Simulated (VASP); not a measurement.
Here is a VASP 6.6.1 calculation.

POSCAR

```
TiRe
1.0
    3.1180000000      0.0000000000      0.0000000000
    0.0000000000      3.1180000000      0.0000000000
    0.0000000000      0.0000000000      3.1180000000
Ti Re
1 1
Direct
    0.5000000000      0.5000000000      0.5000000000
    0.0000000000      0.0000000000      0.0000000000
```

File INCAR.step1:

```
SYSTEM = TiRe
PREC = Accurate ; ENCUT = 660
ISMEAR = -1 ; SIGMA = 0.1
LREAL = .FALSE. ; LASPH = .TRUE.
NELM = 120 ; NBANDS = 16
GGA = PE ; ALGO = Normal
EDIFF = 1E-5 ; LWAVE = .TRUE.
LCHARG = .FALSE. ; GGA_COMPAT = .FALSE.
```

INCAR.step2

```
SYSTEM = TiRe
PREC = Accurate ; ENCUT = 660
EDIFF = 1E-6 ; ISMEAR = -1
SIGMA = 0.1 ; LREAL = .FALSE.
LASPH = .TRUE. ; NELM = 120
ALGO = Normal ; ISIF = 2
LWAVE = .FALSE. ; LCHARG = .FALSE.
METAGGA = R2SCAN ; LMIXTAU = .TRUE.
NBANDS = 16 ; ISTART = 1
GGA_COMPAT = .FALSE.
```

The input KPOINTS:

```
Automatic mesh
0
G
  5 5 5
  0 0 0
```

Potentials or basis: VASP PAW PBE potentials, release 64 (Ti_sv, Re).

Launch:

```bash
$ cat potpaw_PBE.64/Ti_sv/POTCAR potpaw_PBE.64/Re/POTCAR > POTCAR
$ cp INCAR.step1 INCAR
$ mpirun -np 1 vasp_std > vasp.out
$ cp INCAR.step2 INCAR
$ mpirun -np 1 vasp_std > vasp.out
```

Question: Predict the band gap on the k mesh.

Answer: Zero (an odd number of electrons rules out a gap without spin polarisation).

Question: What does it give for the pressure?

Answer: -1.5 GPa.

Caveat: the k points lie up to 0.40 Å⁻¹ apart, too coarse for converged energies and pressures of a metal; the PAW data sets were made with another functional, which shifts forces and pressure a little; spin-orbit coupling is left out, which moves the levels of the heavy elements.

Run time: the r2SCAN single point behind this (2 atoms in its input) took 27 s (wall time) on one MPI rank of Intel Xeon Platinum 8488C (Sapphire Rapids). The host was shared with other jobs, which can slow a run.
